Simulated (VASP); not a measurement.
# SrFeO3 (Pm-3m) in VASP: relaxation of cell and atoms with PBEsol+D3(BJ)

Aim: the relaxation of cell and atoms of SrFeO3 with PBEsol+D3(BJ).

All numbers are computed with VASP 6.6.1; they aren't measurements. Logs are shortened: lines on timing, memory, paths and dates and some standing lists are left out, and cuts for length are marked.

### Step 1. The cell of the first run

Symmetry: Pm-3m, No. 221, cubic system. The conventional cell has a = 3.829 Å, b = 3.829 Å, c = 3.829 Å, α = 90.00°, β = 90.00°, γ = 90.00°. Sr (site symmetry m-3m) has 12 O at 2.71 Å and 8 Fe at 3.32 Å within 3.6 Å. Fe (site symmetry m-3m) has 6 O at 1.91 Å within 2.5 Å. O (site symmetry 4/mmm) has 2 Fe at 1.91 Å within 2.5 Å.

### Step 2. Relaxation of cell and atoms, PBEsol+D3(BJ), collinear spin, ferromagnetic start

File INCAR:

```
SYSTEM = SrFeO3
ALGO = Normal
EDIFF = 1E-7
EDIFFG = -0.01
ENCUT = 700
GGA = PS
GGA_COMPAT = .FALSE.
IBRION = 2
ISIF = 3
ISMEAR = -1
ISPIN = 2
IVDW = 12
LASPH = .TRUE.
LCHARG = .FALSE.
LMAXMIX = 4
LORBIT = 11
LREAL = .FALSE.
LWAVE = .FALSE.
MAGMOM = 0 4.5 0 0 0
NELM = 200
NELMIN = 4
NSW = 80
PREC = Accurate
SIGMA = 0.05
```

File KPOINTS:

```
k-points
0
G
  7 7 7
  0 0 0
```

File POSCAR:

```
SrFeO3
1.0
    3.8288140000      0.0000000000      0.0000000000
    0.0000000000      3.8288140000      0.0000000000
    0.0000000000      0.0000000000      3.8288140000
Sr Fe O
1 1 3
Direct
    0.0000000000      0.0000000000      0.0000000000
    0.5000000000      0.5000000000      0.5000000000
    0.0000000000      0.5000000000      0.5000000000
    0.5000000000      0.0000000000      0.5000000000
    0.5000000000      0.5000000000      0.0000000000
```

Potentials or basis: VASP PAW PBE potentials, release 64 (Sr_sv, Fe_sv, O).

On the command line:

```
$ cat potpaw_PBE.64/Sr_sv/POTCAR potpaw_PBE.64/Fe_sv/POTCAR potpaw_PBE.64/O/POTCAR > POTCAR
$ mpirun -np 1 vasp_std > vasp.out
```

OUTCAR:

```text
SYSTEM = SrFeO3
   EDIFF = 1E-7
   EDIFFG = -0.01
   ENCUT = 700
   GGA = PS
   IBRION = 2
   ISIF = 3
   ISMEAR = -1
   ISPIN = 2
   IVDW = 12
   LASPH = .TRUE.
   LORBIT = 11
   LREAL = .FALSE.
   NELM = 200
   NELMIN = 4
   NSW = 80
   PREC = Accurate
 IVDW          = 12

 ion  position               nearest neighbor table
   1  0.000  0.000  0.000-   3 2.71   4 2.71   5 2.71   3 2.71   4 2.71   3 2.71   5 2.71   3 2.71
                             4 2.71   5 2.71   4 2.71   5 2.71   2 3.32   2 3.32   2 3.32   2 3.32
   2  0.500  0.500  0.500-   3 1.91   4 1.91   5 1.91   5 1.91   4 1.91   3 1.91   1 3.32   1 3.32
                             1 3.32   1 3.32   1 3.32   1 3.32   1 3.32   1 3.32
   3  0.000  0.500  0.500-   2 1.91   2 1.91   1 2.71   1 2.71   1 2.71   1 2.71
   4  0.500  0.000  0.500-   2 1.91   2 1.91   1 2.71   1 2.71   1 2.71   1 2.71
   5  0.500  0.500  0.000-   2 1.91   2 1.91   1 2.71   1 2.71   1 2.71   1 2.71

  LATTYP: Found a simple cubic cell.
 ALAT       =     3.8288140000

  Lattice vectors:

 A1 = (   3.8288140000,   0.0000000000,   0.0000000000)
 A2 = (   0.0000000000,   3.8288140000,   0.0000000000)
 A3 = (   0.0000000000,   0.0000000000,   3.8288140000)

Analysis of symmetry for initial positions (statically):
=====================================================================
 Subroutine PRICEL returns:
 Original cell was already a primitive cell.

 Routine SETGRP: Setting up the symmetry group for a
 simple cubic supercell.

 Subroutine GETGRP returns: Found 48 space group operations
 (whereof 48 operations were pure point group operations)
 out of a pool of 48 trial point group operations.

The static configuration has the point symmetry O_h .

Analysis of symmetry for dynamics (positions and initial velocities):
=====================================================================
 Subroutine PRICEL returns:
 Original cell was already a primitive cell.

 Routine SETGRP: Setting up the symmetry group for a
 simple cubic supercell.

 Subroutine GETGRP returns: Found 48 space group operations
 (whereof 48 operations were pure point group operations)
 out of a pool of 48 trial point group operations.

The dynamic configuration has the point symmetry O_h .

Analysis of structural, dynamic, and magnetic symmetry:
=====================================================================
 Subroutine PRICEL returns:
 Original cell was already a primitive cell.

 Routine SETGRP: Setting up the symmetry group for a
 simple cubic supercell.

 Subroutine GETGRP returns: Found 48 space group operations
 (whereof 48 operations were pure point group operations)
 out of a pool of 48 trial point group operations.

The overall configuration has the point symmetry O_h .

 Subroutine INISYM returns: Found 48 space group operations
 (whereof 48 operations are pure point group operations),
 and found     1 'primitive' translations

----------------------------------------------------------------------------------------

                                     Primitive cell

  volume of cell :      56.1297

  direct lattice vectors                    reciprocal lattice vectors
     3.828814000  0.000000000  0.000000000     0.261177482  0.000000000  0.000000000
     0.000000000  3.828814000  0.000000000     0.000000000  0.261177482  0.000000000
     0.000000000  0.000000000  3.828814000     0.000000000  0.000000000  0.261177482

  length of vectors
     3.828814000  3.828814000  3.828814000     0.261177482  0.261177482  0.261177482

  position of ions in fractional coordinates (direct lattice)
     0.000000000  0.000000000  0.000000000
     0.500000000  0.500000000  0.500000000
     0.000000000  0.500000000  0.500000000
     0.500000000  0.000000000  0.500000000
     0.500000000  0.500000000  0.000000000

  ion indices of the primitive-cell ions
   primitive index   ion index
                 1           1
                 2           2
                 3           3
                 4           4
                 5           5

----------------------------------------------------------------------------------------

 KPOINTS: k-points

Automatic generation of k-mesh.
 Grid dimensions read from file:
 generate k-points for:    7    7    7

 Generating k-lattice:

  Cartesian coordinates                     Fractional coordinates (reciprocal lattice)
     0.037311069  0.000000000  0.000000000     0.142857143  0.000000000  0.000000000
     0.000000000  0.037311069  0.000000000     0.000000000  0.142857143  0.000000000
     0.000000000  0.000000000  0.037311069     0.000000000  0.000000000  0.142857143

  Length of vectors
     0.037311069  0.037311069  0.037311069

  Shift w.r.t. Gamma in fractional coordinates (k-lattice)
     0.000000000  0.000000000  0.000000000

 Subroutine IBZKPT returns following result:
 ===========================================

 Found     20 irreducible k-points:

 Following reciprocal coordinates:
            Coordinates               Weight
  0.000000  0.000000  0.000000      1.000000
  0.142857  0.000000  0.000000      6.000000
  0.285714  0.000000  0.000000      6.000000
  0.428571  0.000000  0.000000      6.000000
  0.142857  0.142857  0.000000     12.000000
  0.285714  0.142857  0.000000     24.000000
[... 12 lines left out ...]
  0.428571  0.428571  0.285714     24.000000
  0.428571  0.428571  0.428571      8.000000
   k-points           NKPTS =     20   k-points in BZ     NKDIM =     20   number of bands    NBANDS=     28
   number of dos      NEDOS =    301   number of ions     NIONS =      5
   total plane-waves  NPLWV =  46656
   dimension x,y,z NGX =    36 NGY =   36 NGZ =   36
   dimension x,y,z NGXF=    72 NGYF=   72 NGZF=   72
   ions per type =               1   1   3
   NGX,Y,Z   is equivalent  to a cutoff of  15.63, 15.63, 15.63 a.u.
   NGXF,Y,Z  is equivalent  to a cutoff of  31.26, 31.26, 31.26 a.u.
 SYSTEM =  SrFeO3
   PREC   = accura    normal or accurate (medium, high low for compatibility)
   ISTART =      0    job   : 0-new  1-cont  2-samecut
   ICHARG =      2    charge: 1-file 2-atom 10-const
   ISPIN  =      2    spin polarized calculation?
   LNONCOLLINEAR =      F non collinear calculations
   LSORBIT =      F    spin-orbit coupling
   LASPH  =      T    aspherical Exc in radial PAW
   ENCUT  =  700.0 eV  51.45 Ry    7.17 a.u.   8.26  8.26  8.26*2*pi/ulx,y,z
   NELM   =    200;   NELMIN=  4; NELMDL= -5     # of ELM steps
   EDIFF  = 0.1E-06   stopping-criterion for ELM
   LREAL  =      F    real-space projection
   EDIFFG = -.1E-01   stopping-criterion for IOM
   NSW    =     80    number of steps for IOM
   IBRION =      2    ionic relax: 0-MD 1-quasi-New 2-CG
   NFREE  =      1    steps in history (QN), initial steepest desc. (CG)
   ISIF   =      3    stress and relaxation
   ISYM   =      2    0-nonsym 1-usesym 2-fastsym
   POTIM  = 0.5000    time-step for ionic-motion
   TEBEG  =    0.0;   TEEND  =   0.0 temperature during run
   PSTRESS=    0.0 pullay stress
   NELECT =      44.0000    total number of electrons
   NUPDOWN=      -1.0000    fix difference up-down
   EMIN   =  10.00;   EMAX   =-10.00  energy-range for DOS
   EFERMI =   0.00;   METHOD = LEGACY
   ISMEAR =    -1;   SIGMA  =   0.05  broadening in eV -4-tet -1-fermi 0-gaus
   EFERMI_NEDOS =   21; number of points for ismear=-14 and -15
   IALGO  =     38    algorithm
   IMIX   =      4    mixing-type and parameters
     AMIX     =   0.40;   BMIX     =  1.00
     AMIX_MAG =   1.60;   BMIX_MAG =  1.00
  volume/ion in A,a.u.               =      11.23        75.76
  Fermi-wavevector in a.u.,A,eV,Ry     =   1.509483  2.852509 31.001389  2.278538
  Thomas-Fermi vector in A             =   2.619799
   LORBIT       =     11    0 simple, 1 ext, 2 COOP (PROOUT), +10 PAW based schemes
   GGA     = PS    functional components
   LHFCALC =     F    Hartree Fock is set to
   AEXX    =    0.0000 exact exchange contribution
   IVDW    =    12    specifies the selected vdW correction
   LEPSILON=     F    determine dielectric tensor
   LRPA    =     F    only Hartree local field effects (RPA)
 conjugate gradient relaxation of ions
 spin polarized calculation
  energy-cutoff  :      700.00
  volume of cell :       56.13
 maximum number of plane-waves:      2384
 NGX is ok and might be reduce to    36
   NGX = 17   NGY = 17   NGZ = 17

--------------------------------------- Ionic step        1  -------------------------------------------

 number of electron      43.9999994 magnetization       3.3347329

 Free energy of the ion-electron system (eV)
  ---------------------------------------------------
  ext. energy  EPLUGINS =         0.00000000
  ---------------------------------------------------
  free energy    TOTEN  =       -36.95585854 eV

  energy without entropy =      -36.93870198  energy(sigma->0) =      -36.94728026

------------------------ aborting loop because EDIFF is reached ----------------------------------------

 Edisp (eV)   -0.98150

 E8    (eV) :    -0.6480

  FORCE on cell =-STRESS in cart. coord.  units (eV):
  Direction    XX          YY          ZZ          XY          YZ          ZX
  --------------------------------------------------------------------------------------
  -------------------------------------------------------------------------------------
  Total      -3.20932    -3.20932    -3.20932    -0.00000     0.00000     0.00000
  in kB     -91.60739   -91.60739   -91.60739    -0.00000     0.00000     0.00000
  external pressure =      -91.61 kB  Pullay stress =        0.00 kB
[... 67 lines left out ...]
  energy  without entropy=      -37.9793356955  energy(sigma->0) =      -37.98600051

--------------------------------------- Ionic step        3  -------------------------------------------

 number of electron      43.9999992 magnetization       3.1837053

 Free energy of the ion-electron system (eV)
  ---------------------------------------------------
  ext. energy  EPLUGINS =         0.00000000
  ---------------------------------------------------
  free energy    TOTEN  =       -36.99239932 eV

  energy without entropy =      -36.98011212  energy(sigma->0) =      -36.98625572

 E-fermi :   5.5582     XC(G=0): -12.1961

 val. band max:        5.5339832713   @ k =   0.1429   0.1429   0.0000
 cond. band min:       5.5741593289   @ k =   0.2857   0.1429   0.1429
 fundamental gap:      0.0401760576
 Fermi energy:         5.5582000158

 spin component 1

 k-point     1 :       0.0000    0.0000    0.0000
  band No.  band energies     occupation
      1     -84.1478      1.00000
      2     -50.2738      1.00000
      3     -50.2738      1.00000
      4     -50.2738      1.00000
      5     -27.2300      1.00000
      6     -13.5930      1.00000
[... 609 lines left out ...]
     27      12.6240      0.00000
     28      12.6240      0.00000
 Fermi energy:         5.5582000158

 spin component 2

 k-point     1 :       0.0000    0.0000    0.0000
  band No.  band energies     occupation
      1     -81.0495      1.00000
      2     -47.2629      1.00000
      3     -47.2629      1.00000
      4     -47.2629      1.00000
      5     -27.2174      1.00000
      6     -13.3243      1.00000
[... 645 lines left out ...]
  FREE ENERGIE OF THE ION-ELECTRON SYSTEM (eV)
  ---------------------------------------------------
  free  energy   TOTEN  =       -38.0344188784 eV

  energy  without entropy=      -38.0221316699  energy(sigma->0) =      -38.02827527

 reached required accuracy - stopping structural energy minimisation

 total charge

# of ion       s       p       d       tot
------------------------------------------
    1        2.002   5.781   0.249   8.032
    2        2.166   6.074   5.323  13.563
    3        1.558   3.446   0.000   5.004
    4        1.558   3.446   0.000   5.004
    5        1.558   3.446   0.000   5.004
--------------------------------------------------
tot          8.842  22.194   5.572  36.608

 magnetization (x)

# of ion       s       p       d       tot
------------------------------------------
    1        0.002   0.006   0.007   0.014
    2        0.009   0.007   2.525   2.542
    3        0.009   0.131   0.000   0.140
    4        0.009   0.131   0.000   0.140
    5        0.009   0.131   0.000   0.140
--------------------------------------------------
tot          0.039   0.406   2.532   2.977
```

Run time: 5.9 min. Hardware: 1 thread of Intel Xeon 6975P-C (Granite Rapids), shared host; peak memory 0.31 GiB.

Results:

- Free energy: -38.0344 eV
- Relaxed volume: 10.59 Å³/atom
- Relaxed cell: a = 3.756 Å, b = 3.756 Å, c = 3.756 Å, α = 90.00°, β = 90.00°, γ = 90.00°
- Space group after relaxing (to 0.1 Å): Pm-3m (No. 221)
- Energy gained by relaxing: 19.4 meV/atom
- Ionic steps: 3
- Pressure after relaxing: 0.1 GPa
- Net moment: 3.18 μB per cell
- Site moments: Sr +0.01; Fe +2.54; O +0.14 μB
- Valence electrons inside the program's atomic spheres: Sr 8.03; Fe 13.56; O 5.00
- Dispersion energy per atom: -0.208 eV

The path:
| step | energy change (eV) | largest force (eV/Å) | pressure (GPa) | volume (Å³) |
| --- | --- | --- | --- | --- |
| 1 | 0.0000 | 0.0000 | -9.16 | 56.13 |
| 2 | -0.0553 | 0.0000 | 7.12 | 51.08 |
| 3 | -0.0971 | 0.0000 | 0.08 | 52.97 |

Final structure:
```
CELL_PARAMETERS angstrom
3.75552 0.00000 0.00000
0.00000 3.75552 0.00000
0.00000 0.00000 3.75552
ATOMIC_POSITIONS crystal
Sr 0.00000 0.00000 0.00000
Fe 0.50000 0.50000 0.50000
O 0.00000 0.50000 0.50000
O 0.50000 0.00000 0.50000
O 0.50000 0.50000 0.00000
```

Caveat: the PAW data sets were made with another functional, which shifts forces and pressure a little; a cell with one magnetic atom can't hold antiferromagnetic order, which such compounds often take; semilocal functionals often make such compounds metallic where correlation or magnetic order opens a gap, which also shifts bond lengths. With open d or f shells a metallic result of PBEsol can be an artefact of self-interaction; +U or a hybrid may open a gap.
